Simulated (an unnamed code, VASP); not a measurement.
# Cross-check of H23C11 (amorphous polyisobutylene at 460 K) between VASP and the unnamed code

Wanted: the spread between two codes on one cell, functional and k mesh. Of the first pair: The structure shown is the start of the unnamed-code relaxation below; VASP solves that cell, so the two are compared at the walk's first step.

Method: plane waves, with VASP 6.6.1 beside it; LDA, in the unnamed code.

### 1. Starting point

The cell holds 136 atoms: 44 C and 92 H. Cell: a = 10.345 Å, b = 10.410 Å, c = 10.339 Å, α = 89.2°, β = 93.4°, γ = 93.2°. As first built, before any earlier steps moved the atoms or strained the cell (in the runner's words): 2 polyisobutylene chains of 5 units placed at random, at 0.803 g/cm^3; overlaps pushed apart, then 20 ps at 800 K with MMFF94 bonds, angles, torsions, charges and radii (Halgren, J. Comput. Chem. 17, 490 (1996)) in harmonic and 12-6 forms; charges of ions scaled by 0.8. Snapshot after 30 ps at 460 K and fixed volume.

### 2. The unnamed code: relaxation, LDA

The unnamed code runs on its default PAW (the set named soft_2) files.

The two programs are compared at the cell with which this relaxation starts, whose forces are those of its first step.

Input file input.yaml:

```yaml
crystal:
  lattice:
    - [10.3363, -0.29251, -0.30484]
    - [-0.29251, 10.40554, 0.07047]
    - [-0.30484, 0.07047, 10.33399]
  atoms:
    - { symbol: C, position: [0.78476, 0.66019, 0.96458] }
    - { symbol: C, position: [0.91509, 0.73605, 0.97441] }
    - { symbol: C, position: [0.98951, 0.73387, 0.1084] }
    - { symbol: C, position: [0.9035, 0.78745, 0.20882] }
    - { symbol: C, position: [0.11046, 0.82482, 0.10344] }
    - { symbol: C, position: [0.02034, 0.59723, 0.15705] }
    - { symbol: C, position: [0.11753, 0.51087, 0.09738] }
    - { symbol: C, position: [0.08943, 0.49082, 0.95133] }
    - { symbol: C, position: [0.25844, 0.56567, 0.11551] }
    - { symbol: C, position: [0.11827, 0.38016, 0.17272] }
    - { symbol: C, position: [0.99525, 0.29268, 0.19745] }
    - { symbol: C, position: [0.90645, 0.27816, 0.07401] }
    - { symbol: C, position: [0.04505, 0.15892, 0.23001] }
    - { symbol: C, position: [0.93195, 0.342, 0.3194] }
    - { symbol: C, position: [0.78951, 0.30828, 0.34871] }
    - { symbol: C, position: [0.69493, 0.36764, 0.24744] }
    - { symbol: C, position: [0.75668, 0.16292, 0.35371] }
    - { symbol: C, position: [0.75864, 0.37215, 0.47754] }
    - { symbol: C, position: [0.84278, 0.36763, 0.60607] }
    - { symbol: C, position: [0.96309, 0.46152, 0.60722] }
    - { symbol: C, position: [0.88411, 0.23288, 0.64314] }
    - { symbol: C, position: [0.75688, 0.41093, 0.71165] }
    - { symbol: H, position: [0.73789, 0.6669, 0.86497] }
    - { symbol: H, position: [0.71575, 0.69626, 0.03246] }
    - { symbol: H, position: [0.79425, 0.55574, 0.98627] }
    - { symbol: H, position: [0.89983, 0.83952, 0.94998] }
    - { symbol: H, position: [0.97823, 0.70334, 0.89919] }
    - { symbol: H, position: [0.95954, 0.80318, 0.30333] }
    - { symbol: H, position: [0.81805, 0.72094, 0.22724] }
    - { symbol: H, position: [0.86637, 0.88166, 0.17522] }
[... 100 atom lines left out ...]
    - { symbol: H, position: [0.79616, 0.72678, 0.64646] }
    - { symbol: H, position: [0.76678, 0.65896, 0.48713] }
    - { symbol: H, position: [0.84288, 0.8179, 0.5054] }
    - { symbol: H, position: [0.67021, 0.91951, 0.70932] }
    - { symbol: H, position: [0.56287, 0.99408, 0.59117] }
    - { symbol: H, position: [0.73272, 0.99399, 0.56603] }
kpoints:
  mp_grid: { grid: [1, 1, 1] }
hamiltonian:
  xc: lda
scf:
  occupations: { method: fixed }
output:
  forces: true
  eigenvalues: true
  stress: true
relax:
  f_tol: 0.05
  max_steps: 70
```

Started as:

```sh
> dft run input.yaml --threads 4 --pin off --max-ram 8192MiB --backend cpu --events-out ev --progress --plain --runs-dir out
```

Numbers of over 12 decimals in the logs are rounded to 6 here.

What it wrote:

```text
Warning: output.stress: scf.convergence.dr2_threshold = 1e-7 eV (the SCF's general default) is looser than the 1.08e-8 eV advised for a printed stress (1e-10 eV for each atom of the cell: 136, of which 108 are counted). What an SCF threshold leaves in a stress goes as its square root, and in the free energy as the threshold itself, and one threshold admits the most on a small cell: [figures from the program's tests c [...]
Engine: dft, x86_64-unknown-linux-gnu
Pseudopotentials: kind: paw
Pseudopotential: C, paw, valence charge 4, recommended cutoff 420 eV (normal), C.paw
Pseudopotential: H, paw, valence charge 1, recommended cutoff 420 eV (normal), H.paw
Functional definition: SPW92
  exchange = slater_x
  correlation = pw_c
Crystal: 136 atoms, lattice volume = 1109.580 Å³
Basis set: ecut = 420 eV, 21697 PW (Γ)
Bands: 270, of which v1, the nominal top of the filled ones, is band 134 counted from 1 (133 counted from 0)
Symmetry: 1 space group operations
Space group: P1 (ITA 1), of the structure as read, at distance tolerance 1.0e-4 Å
k-points: 1
Non-local potential: C, projectors of the file, l = 0: 2, l = 1: 2, l = 2: 1
Non-local potential: H, projectors of the file, l = 0: 2, l = 1: 1
PAW form: soft (Blöchl's): semilocal exchange-correlation on the pseudo side does not see the compensation charge
PAW frozen core: C, regenerated for the run's functional, and the local potential with it (the file was generated under x = pbe(κ = 0.804, μ = 0.219515), c = pbe(β = 0.066725))
PAW one-centre angular grid: C, 110 points (default); XC on 64 Gauss nodes
PAW one-centre angular grid: H, 110 points (default); XC on 64 Gauss nodes
Initial density: superposition of atomic densities (neutral atoms: chi_scale 0, normalization atom), corrected by the library's trained network
Initial wavefunctions: pseudopotential atomic-orbital guess
Functional: x = slater, c = lda
SCF iter   1: F=—  HF=-12145.407289 eV  |F-HF|=—  |Δ(HF+E_count)|=         —  Δρ=9.01e-3  dr2=5.89e-1  ethr=1.77e-3  ⟨swp⟩=4.0  Hψ=918  notcnv=0  defer=131
preconditioner: auto → Resta (q_TF=auto, 2.153 Å⁻¹)  ε∞=2.4  [insulator: Δε(μ)=5.034 eV  Ē_g=15.350 eV  n_scr=184 (ndim 8)  ℏωp=18.2 eV  f_vac=0.170  ε∞_Penn≈2.4]
SCF iter   2: F=—  HF=-12145.254184 eV  |F-HF|=—  |Δ(HF+E_count)|=   1.53e-1  Δρ=4.15e-3  dr2=1.22e-1  ethr=2.20e-4  ⟨swp⟩=2.0  Hψ=313  notcnv=0  defer=134
SCF iter   3: F=—  HF=-12145.222122 eV  |F-HF|=—  |Δ(HF+E_count)|=   3.21e-2  Δρ=9.57e-4  dr2=9.04e-3  ethr=4.56e-5  ⟨swp⟩=2.0  Hψ=245  notcnv=0  defer=134
SCF iter   4: F=—  HF=-12145.221924 eV  |F-HF|=—  |Δ(HF+E_count)|=   1.98e-4  Δρ=2.28e-4  dr2=5.37e-4  ethr=3.37e-6  ⟨swp⟩=2.0  Hψ=406  notcnv=0  defer=134
SCF iter   5: F=—  HF=-12145.222296 eV  |F-HF|=—  |Δ(HF+E_count)|=   3.72e-4  Δρ=7.16e-5  dr2=8.88e-5  ethr=2.00e-7  ⟨swp⟩=2.0  Hψ=249  notcnv=0  defer=134
SCF iter   6: F=-12145.222352 eV  HF=-12145.222339 eV  |F-HF|=1.32e-5  |Δ(HF+E_count)|=   4.29e-5  Δρ=1.85e-5  dr2=8.53e-6  ethr=2.33e-8  ⟨swp⟩=16.0  Hψ=1864  notcnv=0
SCF 1 converged in 6 iterations: F = -12145.222352 eV  dr2 = 8.53e-6
  greatest PAW one-centre occupation: 0.651 electrons in one spin orbital (limit 2), on the C atom at site 88 (counted from 0), in its partial waves of l = 0
relax step   1: F+E_penalty+E_count = -12145.22235171 eV  Δ(F+E_penalty+E_count) = +0.000e0 eV  max|allowed force component| = 3.327e-1 eV/Å  Δτ_max = 0.0000 Å  (6 SCF iters, dr2 threshold 6.25e-5 eV, accepted)
Initial density: handed on by an earlier stage of this run
Initial wavefunctions: those handed on with the density
iter 1 solved again at ethr=1.66e-4 eV; its pass at ethr=3.10e-3 eV (dr2=4.44e-1 eV) is discarded
SCF iter   1: F=—  HF=-12145.622273 eV  |F-HF|=—  |Δ(HF+E_count)|=         —  Δρ=7.52e-3  dr2=4.64e-1  ethr=1.66e-4  ⟨swp⟩=1.0  Hψ=758  notcnv=0  defer=128
preconditioner: auto → Resta (q_TF=auto, 2.153 Å⁻¹)  ε∞=2.4  [insulator: Δε(μ)=5.216 eV  Ē_g=15.518 eV  n_scr=184 (ndim 8)  ℏωp=18.2 eV  f_vac=0.176  ε∞_Penn≈2.4]
[...]
- { symbol: H, position: [0.868723, 0.879021, 0.176788] }
    - { symbol: H, position: [0.172709, 0.814727, 0.195939] }
    - { symbol: H, position: [0.168585, 0.803172, 0.023550] }
    - { symbol: H, position: [0.082527, 0.923221, 0.096545] }
    - { symbol: H, position: [0.924672, 0.541792, 0.154895] }
    - { symbol: H, position: [0.050443, 0.605735, 0.260810] }
    - { symbol: H, position: [0.143096, 0.411396, 0.919346] }
    - { symbol: H, position: [0.120864, 0.578131, 0.897622] }
    - { symbol: H, position: [0.985372, 0.470201, 0.924689] }
    - { symbol: H, position: [0.280489, 0.589768, 0.218579] }
    - { symbol: H, position: [0.321887, 0.493009, 0.088058] }
    - { symbol: H, position: [0.274009, 0.652129, 0.056831] }
    - { symbol: H, position: [0.166392, 0.399682, 0.267936] }
    - { symbol: H, position: [0.182124, 0.322547, 0.119876] }
    - { symbol: H, position: [0.857993, 0.370233, 0.045664] }
    - { symbol: H, position: [0.829225, 0.204536, 0.084865] }
    - { symbol: H, position: [0.962780, 0.254050, 0.992826] }
    - { symbol: H, position: [0.965199, 0.092777, 0.254469] }
    - { symbol: H, position: [0.118219, 0.166384, 0.308236] }
    - { symbol: H, position: [0.087849, 0.123660, 0.142285] }
    - { symbol: H, position: [0.995140, 0.310034, 0.400282] }
    - { symbol: H, position: [0.943199, 0.448660, 0.320734] }
    - { symbol: H, position: [0.721725, 0.468562, 0.231305] }
    - { symbol: H, position: [0.691763, 0.316107, 0.155761] }
[...]
- { symbol: C, position: [0.609600, 0.944873, 0.974633] }
    - { symbol: C, position: [0.587588, 0.086854, 0.971024] }
    - { symbol: C, position: [0.446082, 0.124090, 0.959206] }
    - { symbol: C, position: [0.448543, 0.269286, 0.969740] }
    - { symbol: C, position: [0.377834, 0.065013, 0.073884] }
    - { symbol: C, position: [0.387575, 0.072544, 0.828829] }
    - { symbol: C, position: [0.258656, 0.113466, 0.765891] }
    - { symbol: C, position: [0.150888, 0.099907, 0.859758] }
    - { symbol: C, position: [0.267627, 0.252768, 0.718142] }
    - { symbol: C, position: [0.221695, 0.037587, 0.640343] }
    - { symbol: C, position: [0.214524, 0.889972, 0.625530] }
    - { symbol: C, position: [0.129681, 0.864318, 0.502455] }
    - { symbol: C, position: [0.148535, 0.823984, 0.737476] }
    - { symbol: C, position: [0.352497, 0.848054, 0.609900] }
    - { symbol: C, position: [0.388747, 0.711909, 0.578503] }
    - { symbol: C, position: [0.338386, 0.610720, 0.673559] }
    - { symbol: C, position: [0.341764, 0.669020, 0.442946] }
    - { symbol: C, position: [0.537580, 0.709082, 0.594561] }
    - { symbol: C, position: [0.632525, 0.807449, 0.532923] }
    - { symbol: C, position: [0.600179, 0.833266, 0.390239] }
    - { symbol: C, position: [0.763886, 0.748796, 0.545232] }
    - { symbol: C, position: [0.648693, 0.934324, 0.604532] }
[...]
- { symbol: H, position: [0.510905, 0.885715, 0.373724] }
    - { symbol: H, position: [0.587537, 0.743102, 0.334982] }
    - { symbol: H, position: [0.792553, 0.726389, 0.647418] }
    - { symbol: H, position: [0.762667, 0.658704, 0.490112] }
    - { symbol: H, position: [0.839714, 0.815542, 0.507393] }
    - { symbol: H, position: [0.670452, 0.918479, 0.709216] }
    - { symbol: H, position: [0.562887, 0.992191, 0.593452] }
    - { symbol: H, position: [0.730757, 0.992649, 0.566752] }
```

Wall time 26 s (4 threads of Intel Xeon Platinum 8259CL at 2.50GHz (Skylake/Cascade Lake), shared host); peak memory 1.2 GiB.

The column dr2 measures how far the density is from self-consistency, as an energy; F and HF (Harris–Foulkes) agree once it is small.

### 3. VASP: single point, LDA, start cell, pair 1

The same cell, functional (in two slightly different forms) and mesh now go to VASP, with its own data sets.

Lines of VASP's logs that name or quote its potential files are left out.

Input file INCAR:

```
SYSTEM = H23C11
PREC = Accurate
ENCUT = 520
EDIFF = 1E-06
NELM = 120
ISMEAR = 0
SIGMA = 0.01
LREAL = Auto
ALGO = Normal
GGA = CA
NBANDS = 229
LORBIT = 11
LWAVE = .FALSE.
LCHARG = .FALSE.
ISIF = 2
LASPH = .TRUE.
GGA_COMPAT = .FALSE.
EFERMI = MIDGAP
```

Input file POSCAR:

```
H23C11
1.0
   10.3363000000     -0.2925100000     -0.3048400000
   -0.2925100000     10.4055400000      0.0704700000
   -0.3048400000      0.0704700000     10.3339900000
C H
44 92
Direct
    0.7847641085      0.6601941946      0.9645842125
    0.9150897940      0.7360507910      0.9744141879
    0.9895135944      0.7338690271      0.1084022313
    0.9035045512      0.7874525154      0.2088189120
    0.1104555134      0.8248221561      0.1034398177
    0.0203427966      0.5972283438      0.1570462732
    0.1175295845      0.5108736493      0.0973802425
    0.0894298298      0.4908172596      0.9513337924
    0.2584363908      0.5656654979      0.1155138820
    0.1182677118      0.3801554817      0.1727177182
    0.9952500843      0.2926812218      0.1974519803
    0.9064487797      0.2781623866      0.0740101106
    0.0450454036      0.1589218194      0.2300111013
    0.9319490431      0.3420001434      0.3194017602
    0.7895065449      0.3082843450      0.3487083283
    0.6949265149      0.3676441510      0.2474391320
    0.7566808570      0.1629238960      0.3537051367
    0.7586402492      0.3721534213      0.4775443214
    0.8427764259      0.3676321355      0.6060684140
    0.9630914181      0.4615160143      0.6072161628
    0.8841148067      0.2328846314      0.6431399854
    0.7568801201      0.4109296711      0.7116485619
    0.6132880737      0.9446091592      0.9766496899
    0.5909732982      0.0879543062      0.9728047115
    0.4480344935      0.1252263016      0.9607957950
    0.4499134668      0.2717320295      0.9718417247
    0.3791765051      0.0649394195      0.0763898441
    0.3892263119      0.0732811717      0.8290396666
    0.2595943825      0.1156787621      0.7653464798
    0.1511314084      0.1027022015      0.8604453337
[... 100 atom lines left out ...]
    0.7961607410      0.7267791116      0.6464575170
    0.7667782668      0.6589626472      0.4871310684
    0.8428752491      0.8179041031      0.5054005654
    0.6702102240      0.9195060889      0.7093203391
    0.5628698399      0.9940844391      0.5911687656
    0.7327187351      0.9939935504      0.5660267964
```

Input file KPOINTS:

```
Automatic mesh
0
Gamma
1 1 1
0 0 0
```

PAW data sets: C and H (LDA family, release 64).

Started as:

```sh
> export OMP_NUM_THREADS=3
> mpirun -np 1 vasp_gam
```

What it wrote:

```text
[banner, memory and clock lines left out]
running    1 mpi-ranks, on    1 nodes
[...]
Offloading initialized ...    1 GPUs detected
[...]
LDA part: xc-table for (Slater(with rela. corr.)+CA(PZ))
 , standard interpolation
 POSCAR, INCAR and KPOINTS ok, starting setup
[...]
entering main loop
       N       E                     dE             d eps       ncg     rms          rms(c)
DAV:   1     0.143299323515E+04    0.14330E+04   -0.13311E+05   466   0.107E+03
DAV:   2    -0.675457671130E+03   -0.21085E+04   -0.19936E+04   567   0.246E+02
DAV:   3    -0.859250692566E+03   -0.18379E+03   -0.18212E+03   588   0.726E+01
DAV:   4    -0.863944771509E+03   -0.46941E+01   -0.46802E+01   604   0.134E+01
[...]
DAV:  16    -0.783036420640E+03   -0.10992E-04   -0.21947E-05   564   0.172E-02    0.110E-02
DAV:  17    -0.783036422521E+03   -0.18808E-05   -0.26583E-05   596   0.139E-02    0.496E-03
DAV:  18    -0.783036423309E+03   -0.78815E-06   -0.74875E-06   556   0.589E-03
   1 F= -.78303642E+03 E0= -.78303642E+03  d E =0.000000E+00
```

OUTCAR, selected parts (step 3):

```text
  FREE ENERGIE OF THE ION-ELECTRON SYSTEM (eV)
  ---------------------------------------------------
  free  energy   TOTEN  =      -783.0364233089 eV

  energy  without entropy=     -783.0364233089  energy(sigma->0) =     -783.03642331
```

The run ends at a pressure of -3.00 GPa, with forces up to 0.31 eV/Å.

[end of part 1 of 2]

[Lines on the potential files, build, host, timing and source positions are cut from VASP's logs without a mark.]

[Logs are printed without paths, hosts, clocks, repeated set-up lines and the standing remarks that a program may print on its own settings, such as how far it seeks lower states.]

[Hosts, paths, dates, database ids (printed as entryN), source tags and the programs' standing remarks are cut or masked in the printed files.]

[VASP runs that did not converge can be left out without a line of their own.]

[The MMFF94 radii named for the starting cell were scaled by 0.96; in molecules described by MMFF94, hydrogen bound to N, O or S took a small fixed 12-6 site in their place.]
